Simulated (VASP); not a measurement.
# BaHCl (P4/nmm) in VASP: single point with r2SCAN

Aim: the single point of BaHCl with r2SCAN.

Everything below comes from runs of VASP 6.6.1. Logs are shortened: lines on timing, memory, paths and dates and some standing lists are left out, and cuts for length are marked.

## Step 1: The cell of the first run

Symmetry: P4/nmm, No. 129, tetragonal system. Conventional cell: a = 4.404 Å, b = 4.404 Å, c = 7.224 Å, α = 90.00°, β = 90.00°, γ = 90.00°. Within 3.5 Å of Ba (site symmetry 4mm) lie 4 H at 2.66 Å and 5 Cl at 3.23 to 3.27 Å. H (site symmetry -4m2) has 4 Ba at 2.66 Å and 4 H at 3.11 Å and 4 Cl at 3.33 Å within 3.5 Å. Within 4.2 Å of Cl (site symmetry 4mm) lie 6 Ba at 3.23 to 4.00 Å and 4 H at 3.33 Å and 4 Cl at 3.83 Å.

## Step 2: Single point, r2SCAN

The input, POSCAR:

```
BaHCl
1.0
    4.4040361181      0.0000000000      0.0000000000
    0.0000000000      4.4040361181      0.0000000000
    0.0000000000      0.0000000000      7.2238410719
Ba H Cl
2 2 2
Direct
    0.0000000000      0.5000000000      0.2073856493
    0.5000000000      0.0000000000      0.7926143507
    0.0000000000      0.0000000000      0.0000000000
    0.5000000000      0.5000000000      0.0000000000
    0.0000000000      0.5000000000      0.6540433400
    0.5000000000      0.0000000000      0.3459566600
```

The input, INCAR.step1:

```
SYSTEM = BaHCl
PREC     = Accurate       ! precision mode
ENCUT    = 520            ! plane-wave cutoff, eV
ISMEAR   = -1             ! smearing method
SIGMA    = 0.1            ! smearing width, eV
LREAL    = .False.        ! projectors in reciprocal space
LASPH    = .True.         ! aspherical terms in the spheres
NELM     = 60             ! most SCF steps
NBANDS   = 27             ! bands
GGA      = PE             ! functional
ALGO     = Normal         ! electronic algorithm
EDIFF    = 1E-4           ! SCF threshold, eV
LWAVE    = .True.         ! write WAVECAR
LCHARG   = .False.        ! write CHGCAR
```

The input, INCAR.step2:

```
SYSTEM = BaHCl
PREC     = Accurate       ! precision mode
ENCUT    = 520            ! plane-wave cutoff, eV
EDIFF    = 1E-6           ! SCF threshold, eV
ISMEAR   = -1             ! smearing method
SIGMA    = 0.1            ! smearing width, eV
LREAL    = .False.        ! projectors in reciprocal space
LASPH    = .True.         ! aspherical terms in the spheres
NELM     = 60             ! most SCF steps
ALGO     = Normal         ! electronic algorithm
ISIF     = 2              ! what is computed and relaxed
LWAVE    = .False.        ! write WAVECAR
LCHARG   = .True.         ! write CHGCAR
METAGGA  = R2SCAN         ! meta-GGA
LMIXTAU  = .True.       
LELF     = .True.         ! ELF
LVHAR    = .True.       
NBANDS   = 27             ! bands
ISTART   = 1
```

The input, KPOINTS:

```
Automatic mesh
0
Gamma
  6 6 4
  0 0 0
```

Potentials or basis: VASP PAW PBE potentials, release 64 (Ba_sv, H, Cl).

Launch:

```console
$ cat potpaw_PBE.64/Ba_sv/POTCAR potpaw_PBE.64/H/POTCAR potpaw_PBE.64/Cl/POTCAR > POTCAR
$ cp INCAR.step1 INCAR
$ mpirun -np 1 vasp_std > vasp.out
$ cp INCAR.step2 INCAR
$ mpirun -np 1 vasp_std > vasp.out
```

OUTCAR:

```text
SYSTEM = BaHCl
   PREC = Accurate
   ENCUT = 520
   EDIFF = 1E-6
   ISMEAR = -1
   LREAL = .False.
   LASPH = .True.
   NELM = 60
   ISIF = 2
   METAGGA = R2SCAN
   ISTART = 1

 ion  position               nearest neighbor table
   1  0.000  0.500  0.207-   3 2.66   4 2.66   3 2.66   4 2.66   5 3.23   6 3.27   6 3.27   6 3.27
                             6 3.27   2 4.32   2 4.32   2 4.32   2 4.32
   2  0.500  0.000  0.793-   3 2.66   4 2.66   4 2.66   3 2.66   6 3.23   5 3.27   5 3.27   5 3.27
                             5 3.27   1 4.32   1 4.32   1 4.32   1 4.32
   3  0.000  0.000  0.000-   1 2.66   2 2.66   1 2.66   2 2.66
   4  0.500  0.500  0.000-   1 2.66   2 2.66   2 2.66   1 2.66
   5  0.000  0.500  0.654-   1 3.23   2 3.27   2 3.27   2 3.27   2 3.27
   6  0.500  0.000  0.346-   2 3.23   1 3.27   1 3.27   1 3.27   1 3.27

  LATTYP: Found a simple tetragonal cell.
 ALAT       =     4.4040361181
 C/A-ratio  =     1.6402774360

  Lattice vectors:

 A1 = (   4.4040361181,   0.0000000000,   0.0000000000)
 A2 = (   0.0000000000,   4.4040361181,   0.0000000000)
 A3 = (   0.0000000000,   0.0000000000,   7.2238410719)

Analysis of symmetry for initial positions (statically):
=====================================================================
 Subroutine PRICEL returns:
 Original cell was already a primitive cell.

 Routine SETGRP: Setting up the symmetry group for a
 simple tetragonal supercell.

 Subroutine GETGRP returns: Found 16 space group operations
 (whereof  8 operations were pure point group operations)
 out of a pool of 16 trial point group operations.

The static configuration has the point symmetry D_2d.
 The point group associated with its full space group is D_4h.

Analysis of symmetry for dynamics (positions and initial velocities):
=====================================================================
 Subroutine PRICEL returns:
 Original cell was already a primitive cell.

 Routine SETGRP: Setting up the symmetry group for a
 simple tetragonal supercell.

 Subroutine GETGRP returns: Found 16 space group operations
 (whereof  8 operations were pure point group operations)
 out of a pool of 16 trial point group operations.

The dynamic configuration has the point symmetry D_2d.
 The point group associated with its full space group is D_4h.

 Subroutine INISYM returns: Found 16 space group operations
 (whereof  8 operations are pure point group operations),
 and found     1 'primitive' translations

[... 101 lines left out ...]
   NELM   =     60;   NELMIN=  2; NELMDL=  0     # of ELM steps
   EDIFF  = 0.1E-05   stopping-criterion for ELM
   LREAL  =      F    real-space projection
   EDIFFG = 0.1E-04   stopping-criterion for IOM
   NSW    =      0    number of steps for IOM
   IBRION =     -1    ionic relax: 0-MD 1-quasi-New 2-CG
   NFREE  =      0    steps in history (QN), initial steepest desc. (CG)
   ISIF   =      2    stress and relaxation
   ISYM   =      2    0-nonsym 1-usesym 2-fastsym
   POTIM  = 0.5000    time-step for ionic-motion
   TEBEG  =    0.0;   TEEND  =   0.0 temperature during run
   PSTRESS=    0.0 pullay stress
   NELECT =      36.0000    total number of electrons
   NUPDOWN=      -1.0000    fix difference up-down
   EMIN   =  10.00;   EMAX   =-10.00  energy-range for DOS
   EFERMI =   0.00;   METHOD = LEGACY
   ISMEAR =    -1;   SIGMA  =   0.10  broadening in eV -4-tet -1-fermi 0-gaus
   EFERMI_NEDOS =   21; number of points for ismear=-14 and -15
   IALGO  =     38    algorithm
   IMIX   =      4    mixing-type and parameters
     AMIX     =   0.40;   BMIX     =  1.00
     AMIX_MAG =   1.60;   BMIX_MAG =  1.00
  volume/ion in A,a.u.               =      23.35       157.59
  Fermi-wavevector in a.u.,A,eV,Ry     =   1.040764  1.966759 14.737697  1.083190
  Thomas-Fermi vector in A             =   2.175355
   LORBIT       =      0    0 simple, 1 ext, 2 COOP (PROOUT), +10 PAW based schemes
   METAGGA = R2SCAN    functional components
   LHFCALC =     F    Hartree Fock is set to
   AEXX    =    0.0000 exact exchange contribution
   IVDW    =     0    specifies the selected vdW correction
   LEPSILON=     F    determine dielectric tensor
   LRPA    =     F    only Hartree local field effects (RPA)
 non-spin polarized calculation
  energy-cutoff  :      520.00
  volume of cell :      140.11
 maximum number of plane-waves:      3790
 NGX is ok and might be reduce to    36
   NGX = 17   NGY = 17   NGZ = 27

 number of electron      35.9999998 magnetization

 Free energy of the ion-electron system (eV)
  ---------------------------------------------------
  ext. energy  EPLUGINS =         0.00000000
  ---------------------------------------------------
  free energy    TOTEN  =       -82.81569226 eV

  energy without entropy =      -82.81569225  energy(sigma->0) =      -82.81569225

 E-fermi :   2.5918     XC(G=0):  -9.0555

 val. band max:        0.5361259763   @ k =   0.0000   0.0000   0.5000
 cond. band min:       4.3462875128   @ k =   0.0000   0.0000   0.5000
 fundamental gap:      3.8101615365
 Fermi energy:         2.5918059497

 k-point     1 :       0.0000    0.0000    0.0000
  band No.  band energies     occupation
      1     -26.0030      2.00000
      2     -25.9486      2.00000
      3     -14.2703      2.00000
      4     -13.9562      2.00000
      5     -10.9297      2.00000
      6     -10.7429      2.00000
[... 709 lines left out ...]
     26       7.9481      0.00000
     27       8.5426      0.00000

 [... further k-points ...]
[... 5 lines left out ...]
  --------------------------------------------------------------------------------------
  -------------------------------------------------------------------------------------
  Total        0.3598915      0.3598915      0.4042012      0.0000000      0.0000000     -0.0000000
  in kB        4.1154022      4.1154022      4.6220880      0.0000000      0.0000000     -0.0000000
  external PRESSURE =       4.2842975 kB  Pullay stress =       0.0000000 kB

 VOLUME and BASIS-vectors are now :
 -----------------------------------------------------------------------------
  energy-cutoff  :      520.00
  volume of cell :      140.11
      direct lattice vectors                 reciprocal lattice vectors
     4.404036118  0.000000000  0.000000000     0.227064441  0.000000000  0.000000000
     0.000000000  4.404036118  0.000000000     0.000000000  0.227064441  0.000000000
     0.000000000  0.000000000  7.223841072     0.000000000  0.000000000  0.138430509

 POSITION                                       TOTAL-FORCE (eV/Angst)
 -----------------------------------------------------------------------------------
      0.00000      2.20202      1.49812        -0.000000      0.000000      0.020080
      2.20202      0.00000      5.72572        -0.000000      0.000000     -0.020080
      0.00000      0.00000      0.00000        -0.000000     -0.000000      0.000000
      2.20202      2.20202      0.00000        -0.000000      0.000000      0.000000
      0.00000      2.20202      4.72471         0.000000      0.000000     -0.007261
      2.20202      0.00000      2.49914        -0.000000      0.000000      0.007261
 -----------------------------------------------------------------------------------
    total drift:                                0.000000      0.000000      0.000000

  FREE ENERGIE OF THE ION-ELECTRON SYSTEM (eV)
  ---------------------------------------------------
  free  energy   TOTEN  =       -82.8156922553 eV

  energy  without entropy=      -82.8156922534  energy(sigma->0) =      -82.81569225
```

It took 6.5 min on 1 thread of Intel Xeon Platinum 8259CL at 2.50GHz (Skylake/Cascade Lake), shared host; peak memory 0.34 GiB.

What came out:

```yaml
Free_energy: -82.8157 eV
Pressure: 0.4 GPa
Largest_force: 0.020 eV/Å
Band_gap_on_the_k_mesh: 3.81 eV
```

Forces in eV/Å, atoms in the order of the input:
```
Ba   0.000  0.000  0.020
Ba   0.000  0.000 -0.020
H    0.000  0.000  0.000
H    0.000  0.000  0.000
Cl   0.000  0.000 -0.007
Cl   0.000  0.000  0.007
```

Caveat: the PAW data sets were made with another functional, which shifts forces and pressure a little; spin-orbit coupling is left out, which moves the levels of the heavy elements.
